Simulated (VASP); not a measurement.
## TiO2: X-ray absorption with a core hole

Aim: an X-ray absorption edge of TiO2 by the supercell core-hole method. The cell has space group C2/c, a computed entry that need not be the common form of this compound. The start is a computed cell from the Materials Project.

Program: VASP 6.6.1. Level of theory: LDA, no spin polarisation; plane waves and PAW (Ti_sv, O), in the first sound run; inputs show where later runs differ. Results are calculated unless marked as measured.

## Step 1: The host crystal

Symmetry: C2/c, No. 15, monoclinic system. The conventional cell has a = 5.412 Å, b = 5.413 Å, c = 5.472 Å, α = 90.00°, β = 118.77°, γ = 90.00°. Nearest to Ti lie 6 O at 1.93 to 2.00 Å. O has 3 Ti at 1.93 to 2.00 Å nearest. Farther neighbours and most contacts between anions are not listed.

Structure file:

```cif
data_structure
_symmetry_space_group_name_H-M 'P 1'
_symmetry_Int_Tables_number 1
_cell_length_a 3.8273
_cell_length_b 3.8273
_cell_length_c 5.4720
_cell_angle_alpha 109.893
_cell_angle_beta 109.893
_cell_angle_gamma 90.013
_cell_volume 70.26
loop_
_atom_site_label
_atom_site_type_symbol
_atom_site_fract_x
_atom_site_fract_y
_atom_site_fract_z
_atom_site_occupancy
Ti1 Ti 0.13411 0.86589 0.25000 1
Ti2 Ti 0.86589 0.13411 0.75000 1
O3 O 0.33122 0.08876 0.66715 1
O4 O 0.66878 0.91124 0.33285 1
O5 O 0.91124 0.66878 0.83285 1
O6 O 0.08876 0.33122 0.16715 1
```

## Step 2: Relaxation

The atoms are relaxed first inside the given cell, which is kept (ISIF = 2), since local probes depend on the positions.

INCAR reads:

```
SYSTEM = TiO2
PREC = Accurate
ENCUT = 520
EDIFF = 1E-06
NELM = 100
ISMEAR = 0
SIGMA = 0.05
LREAL = .FALSE.
ALGO = Normal
GGA = CA
NBANDS = 30
LASPH = .TRUE.
LWAVE = .FALSE.
LCHARG = .FALSE.
KPAR = 8
IBRION = 2
NSW = 60
ISIF = 2
EDIFFG = -0.01
```

POSCAR reads:

```
TiO2
1.0
    2.7060340000     -2.7066550000      0.0000000000
    2.7060340000      2.7066550000      0.0000000000
   -2.6335310000      0.0000000000      4.7966370000
Ti O
2 4
Direct
    0.1341100000      0.8658900000      0.2500000000
    0.8658900000      0.1341100000      0.7500000000
    0.3312210000      0.0887550000      0.6671490000
    0.6687790000      0.9112450000      0.3328510000
    0.9112450000      0.6687790000      0.8328510000
    0.0887550000      0.3312210000      0.1671490000
```

KPOINTS reads:

```
Automatic mesh
0
Gamma
6 6 4
0 0 0
```

The projector-augmented-wave data sets are Ti_sv and O (PBE family, release 64).

Command:

```bash
mpirun -np 8 vasp_std
```

What it wrote:

```text
[banner, memory and clock lines left out]
running    8 mpi-ranks, on    1 nodes
 distrk:  each k-point on    1 cores,    8 groups
 distr:  one band on    1 cores,    1 groups

 POSCAR found type information on POSCAR TiO
 POSCAR found :  2 types and       6 ions
|                                                                             |
|           W    W    AA    RRRRR   N    N  II  N    N   GGGG   !!!           |
|           W    W   A  A   R    R  NN   N  II  NN   N  G    G  !!!           |
|           W    W  A    A  R    R  N N  N  II  N N  N  G       !!!           |
|           W WW W  AAAAAA  RRRRR   N  N N  II  N  N N  G  GGG   !            |
|           WW  WW  A    A  R   R   N   NN  II  N   NN  G    G                |
|           W    W  A    A  R    R  N    N  II  N    N   GGGG   !!!           |
|                                                                             |
|     For optimal performance we recommend to set                             |
|       NCORE = 2 up to number-of-cores-per-socket                            |
|     NCORE specifies how many cores store one orbital (NPAR=cpu/NCORE).      |
|     This setting can greatly improve the performance of VASP for DFT.       |
|     The default, NCORE=1 might be grossly inefficient on modern             |
|     multi-core architectures or massively parallel machines. Do your        |
|     Unfortunately you need to use the default for GW and RPA                |
|     calculations (for HF NCORE is supported but not extensively tested      |
|     yet).                                                                   |
|                                                                             |

|                                                                             |
|               ----> ADVICE to this user running VASP <----                  |
|                                                                             |
|     You enforced a specific xc type in the INCAR file but a different       |
|     [... a line on the potential file left out ...]
|     I HOPE YOU KNOW WHAT YOU ARE DOING!                                     |
|                                                                             |

 LDA part: xc-table for (Slater(with rela. corr.)+CA(PZ))
 , standard interpolation
 POSCAR, INCAR and KPOINTS ok, starting setup
 FFT: planning ... GRIDC
 FFT: planning ... GRID_SOFT
 FFT: planning ... GRID
 WAVECAR not read
 entering main loop
       N       E                     dE             d eps       ncg     rms          rms(c)
DAV:   1     0.668509528050E+03    0.66851E+03   -0.24937E+04  2820   0.185E+03
DAV:   2     0.406232340182E+02   -0.62789E+03   -0.59503E+03  3024   0.554E+02
DAV:   3    -0.691006490889E+02   -0.10972E+03   -0.10795E+03  4204   0.206E+02
DAV:   4    -0.751932228301E+02   -0.60926E+01   -0.60861E+01  4148   0.484E+01
DAV:   5    -0.754970600709E+02   -0.30384E+00   -0.30378E+00  3838   0.821E+00    0.312E+01
DAV:   6    -0.597311110386E+02    0.15766E+02   -0.10262E+02  3684   0.957E+01    0.122E+01
DAV:   7    -0.591718372202E+02    0.55927E+00   -0.17332E+01  3588   0.337E+01    0.856E+00
DAV:   8    -0.589674416482E+02    0.20440E+00   -0.35515E+00  3418   0.187E+01    0.366E+00
DAV:   9    -0.588416606812E+02    0.12578E+00   -0.90877E-01  3540   0.877E+00    0.110E+00
DAV:  10    -0.588508703766E+02   -0.92097E-02   -0.10683E-01  3372   0.251E+00    0.528E-01
DAV:  11    -0.588457884195E+02    0.50820E-02   -0.30078E-02  3330   0.107E+00    0.959E-02
DAV:  12    -0.588458931820E+02   -0.10476E-03   -0.19164E-03  3202   0.457E-01    0.132E-01
DAV:  13    -0.588457646857E+02    0.12850E-03   -0.44151E-04  3338   0.215E-01    0.330E-02
DAV:  14    -0.588457611329E+02    0.35528E-05   -0.66903E-05  3962   0.738E-02    0.931E-03
DAV:  15    -0.588457612021E+02   -0.69148E-07   -0.84293E-06  3748   0.275E-02
   1 F= -.58845761E+02 E0= -.58845761E+02  d E =-.588458E+02
 curvature:   0.00 expect dE= 0.000E+00 dE for cont linesearch  0.000E+00
 trial: gam= 0.00000 g(F)=  0.193E-01 g(S)=  0.000E+00 ort = 0.000E+00 (trialstep = 0.100E+01)
 search vector abs. value=  0.193E-01
 bond charge predicted
       N       E                     dE             d eps       ncg     rms          rms(c)
DAV:   1    -0.588499191852E+02   -0.41581E-02   -0.52584E+00  2820   0.160E+01    0.303E-01
DAV:   2    -0.588593747629E+02   -0.94556E-02   -0.10754E-01  2908   0.238E+00    0.255E-01
DAV:   3    -0.588590165178E+02    0.35825E-03   -0.37535E-03  4040   0.402E-01    0.164E-01
DAV:   4    -0.588586272351E+02    0.38928E-03   -0.12939E-03  2952   0.309E-01    0.558E-02
DAV:   5    -0.588586336952E+02   -0.64602E-05   -0.37697E-04  3266   0.150E-01    0.193E-02
DAV:   6    -0.588586284861E+02    0.52091E-05   -0.24196E-05  3466   0.406E-02    0.860E-03
DAV:   7    -0.588586285527E+02   -0.66572E-07   -0.49246E-06  2272   0.144E-02
   2 F= -.58858629E+02 E0= -.58858629E+02  d E =-.128674E-01
[...]
3 F= -.58860046E+02 E0= -.58860046E+02  d E =-.142851E-01
[...]
4 F= -.58860318E+02 E0= -.58860318E+02  d E =-.271680E-03
[...]
5 F= -.58860546E+02 E0= -.58860546E+02  d E =-.499722E-03
[...]
6 F= -.58860732E+02 E0= -.58860732E+02  d E =-.185636E-03
[...]
7 F= -.58861143E+02 E0= -.58861143E+02  d E =-.597407E-03
[...]
8 F= -.58861409E+02 E0= -.58861409E+02  d E =-.863275E-03
 curvature:  -4.68 expect dE=-0.178E-03 dE for cont linesearch -0.745E-05
 ZBRENT: bracketing found
 ZBRENT: interpolating
 opt :   3.8219  next Energy=   -58.861417 (dE=-0.871E-03)
 bond charge predicted
       N       E                     dE             d eps       ncg     rms          rms(c)
DAV:   1    -0.588611449722E+02    0.26501E-03   -0.23547E-02  3334   0.268E+00    0.407E-02
DAV:   2    -0.588614095954E+02   -0.26462E-03   -0.30556E-03  2820   0.403E-01    0.167E-02
DAV:   3    -0.588614169230E+02   -0.73276E-05   -0.10231E-04  3882   0.752E-02    0.100E-02
DAV:   4    -0.588614166019E+02    0.32112E-06   -0.31581E-06  2658   0.185E-02
   9 F= -.58861417E+02 E0= -.58861417E+02  d E =-.870564E-03
 curvature:  -4.75 expect dE=-0.912E-04 dE for cont linesearch -0.219E-06
 trial: gam= 0.16445 g(F)=  0.192E-04 g(S)=  0.000E+00 ort = 0.715E-05 (trialstep = 0.110E+01)
 search vector abs. value=  0.516E-04
 reached required accuracy - stopping structural energy minimisation
```

The job ended after 47 s (8 MPI ranks of Intel Xeon 6975P-C (Granite Rapids), shared host; peak memory 1.8 GiB).

The logs omit lines about the potential files and the build; timing stands in the text.

Parts of OUTCAR (step 2):

```text
ion  position               nearest neighbor table
   1  0.134  0.866  0.250-   4 1.93   6 1.93   6 1.98   4 1.98   3 2.00   5 2.00
   2  0.866  0.134  0.750-   5 1.93   3 1.93   5 1.98   3 1.98   6 2.00   4 2.00
   3  0.331  0.089  0.667-   2 1.93   2 1.98   1 2.00
   4  0.669  0.911  0.333-   1 1.93   1 1.98   2 2.00
   5  0.911  0.669  0.833-   2 1.93   2 1.98   1 2.00
   6  0.089  0.331  0.167-   1 1.93   1 1.98   2 2.00

  LATTYP: Found a base centered monoclinic cell.
 ALAT       =     5.4120680000
 B/A-ratio  =     1.0002294871
 C/A-ratio  =     1.0110809974
 COS(beta)  =    -0.4812705001

 Subroutine GETGRP returns: Found  4 space group operations
 (whereof  2 operations were pure point group operations)

The static configuration has the point symmetry S_2 .
 The point group associated with its full space group is C_2h.

 Found     47 irreducible k-points:

   k-points           NKPTS =     47   k-points in BZ     NKDIM =     47   number of bands    NBANDS=     30

   dimension x,y,z NGX =    28 NGY =   28 NGZ =   42
   dimension x,y,z NGXF=    56 NGYF=   56 NGZF=   84

   ENCUT  =  520.0 eV  38.22 Ry    6.18 a.u.   7.12  7.12 10.17*2*pi/ulx,y,z

   NELECT =      48.0000    total number of electrons

 k-points in reciprocal lattice and weights: Automatic mesh
   0.00000000  0.00000000  0.00000000       0.007
   0.16666667  0.00000000  0.00000000       0.028
   0.33333333  0.00000000  0.00000000       0.028
   0.50000000  0.00000000  0.00000000       0.014
   0.16666667  0.16666667  0.00000000       0.014
   0.33333333  0.16666667  0.00000000       0.028
   0.50000000  0.16666667  0.00000000       0.028
  -0.33333333  0.16666667  0.00000000       0.028
  -0.16666667  0.16666667  0.00000000       0.014
[...]
-0.33333333  0.33333333  0.50000000       0.014
   0.50000000  0.50000000  0.50000000       0.007

 average (electrostatic) potential at core
       1 -77.1982       2 -77.1982       3 -70.5224       4 -70.5224       5 -70.5224
       6 -70.5224

 E-fermi :   2.9405

 k-point     1 :       0.0000    0.0000    0.0000
  band No.  band energies     occupation
    ...
     20       1.9719      2.00000
     21       1.9799      2.00000
     22       1.9934      2.00000
     23       2.2972      2.00000
     24       2.2975      2.00000
     25       4.6871      0.00000
     26       5.4192      0.00000
     27       6.5703      0.00000
     28       6.5713      0.00000
     29       6.5956      0.00000
    ...

 k-point     2 :       0.1667    0.0000    0.0000
  band No.  band energies     occupation
    ...
     20       1.4309      2.00000
     21       1.7554      2.00000
     22       1.9840      2.00000
     23       2.0292      2.00000
     24       2.2982      2.00000
     25       5.2384      0.00000
     26       5.5188      0.00000
     27       6.0499      0.00000
     28       6.2742      0.00000
     29       6.4983      0.00000
    ...

 k-point     3 :       0.3333    0.0000    0.0000
  band No.  band energies     occupation
    ...
     20       0.8913      2.00000
     21       1.1225      2.00000
     22       1.9027      2.00000
     23       1.9385      2.00000
     24       2.1662      2.00000
     25       5.6443      0.00000
     26       5.9517      0.00000
     27       6.0705      0.00000
     28       6.1729      0.00000
     29       6.4988      0.00000
    ...

  Total       -5.2496754     -5.2531836     -3.7132659      0.0000000      0.0000000     -0.3613649
  in kB     -119.7043780   -119.7843724    -84.6707930      0.0000000      0.0000000     -8.2399309
  external PRESSURE =    -108.0531811 kB  Pullay stress =       0.0000000 kB

  energy-cutoff  :      520.00
  volume of cell :       70.26
      direct lattice vectors                 reciprocal lattice vectors
     2.706034000 -2.706655000  0.000000000     0.184772253 -0.184729860  0.101446796
     2.706034000  2.706655000  0.000000000     0.184772253  0.184729860  0.101446796
    -2.633531000  0.000000000  4.796637000     0.000000000  0.000000000  0.208479399

 POSITION                                       TOTAL-FORCE (eV/Angst)
 -----------------------------------------------------------------------------------
      2.04765      2.01171      1.19916         0.000000      0.002761      0.000000
      0.73089     -2.01171      3.59748         0.000000     -0.002761      0.000000
     -0.62313     -0.66244      3.17961        -0.006294      0.002452     -0.007070
      3.40166      0.66244      1.61703         0.006294     -0.002452      0.007070
      2.08490     -0.66244      4.01535         0.006294      0.002452      0.007070
      0.69364      0.66244      0.78129        -0.006294     -0.002452     -0.007070
 -----------------------------------------------------------------------------------
    total drift:                                0.000000      0.000000     -0.000000

  FREE ENERGIE OF THE ION-ELECTRON SYSTEM (eV)
  ---------------------------------------------------
  free  energy   TOTEN  =       -58.8614166019 eV

  energy  without entropy=      -58.8614166019  energy(sigma->0) =      -58.86141660

 reached required accuracy - stopping structural energy minimisation

[... 3 further parts left out ...]
```

CONTCAR:

```
TiO2
   1.00000000000000
     2.7060339999999998   -2.7066550000000000    0.0000000000000000
     2.7060339999999998    2.7066550000000000    0.0000000000000000
    -2.6335310000000001    0.0000000000000000    4.7966369999999996
  Ti              O
     2     4
Direct
     0.1283766309980273    0.8716233690019727    0.2500000000000000
     0.8716233690019727    0.1283766309980273    0.7500000000000000
     0.3297972680665487    0.0850523616513492    0.6628830963052446
     0.6702027319334514    0.9149476383486507    0.3371169036947555
     0.9149476383486507    0.6702027319334514    0.8371169036947554
     0.0850523616513492    0.3297972680665487    0.1628830963052446
```

The PAW data sets were made with PBE, though LDA sets exist; this is a small mismatch. The run keeps the 4 symmetry operations of its start, so it cannot find a distortion of lower symmetry.

Relaxation path:

| step | energy less that of the first step (eV) | largest force (eV/Å) |
| --- | --- | --- |
| 1 | 0.0000 | 0.3129 |
| 2 | -0.0129 | 0.0993 |
| 3 | -0.0143 | 0.0463 |
| 4 | -0.0146 | 0.0417 |
| 5 | -0.0148 | 0.0420 |
| 6 | -0.0150 | 0.0361 |
| 7 | -0.0154 | 0.0202 |
| 8 | -0.0156 | 0.0140 |
| 9 | -0.0157 | 0.0098 |

The atoms that moved most (Å):

| atom | dx | dy | dz | length |
| --- | --- | --- | --- | --- |
| Ti1 | 0.000 | 0.031 | 0.000 | 0.031 |
| Ti2 | 0.000 | -0.031 | 0.000 | 0.031 |
| O5 | 0.003 | -0.006 | 0.020 | 0.022 |
| O3 | -0.003 | -0.006 | -0.020 | 0.022 |
| O4 | 0.003 | 0.006 | 0.020 | 0.022 |
| O6 | -0.003 | 0.006 | -0.020 | 0.022 |

Final coordinates:

```xyz
6
Lattice="2.7060 -2.7067 0.0000 2.7060 2.7067 0.0000 -2.6335 0.0000 4.7966" Properties=species:S:1:pos:R:3 pbc="T T T"
Ti    2.0477    2.0117    1.1992
Ti    0.7309   -2.0117    3.5975
O    -0.6231   -0.6624    3.1796
O     3.4017    0.6624    1.6170
O     2.0849   -0.6624    4.0153
O     0.6936    0.6624    0.7813
```

Numbers from this step:

```yaml
free_energy_toten: -58.8614 eV
fermi_energy: 2.941 eV
pressure: -10.81 GPa
```

At LDA, with these data sets, the largest force is down to 0.0098 eV/Å.

(Part 1 of 4 ends here.)

[Lines on the potential files, build, host, timing and source positions are cut from VASP's logs without a mark.]

[Logs are printed without paths, hosts, clocks, repeated set-up lines and the standing remarks that a program may print on its own settings, such as how far it seeks lower states.]

[Hosts, paths, dates, database ids (printed as entryN), source tags and the programs' standing remarks are cut or masked in the printed files.]
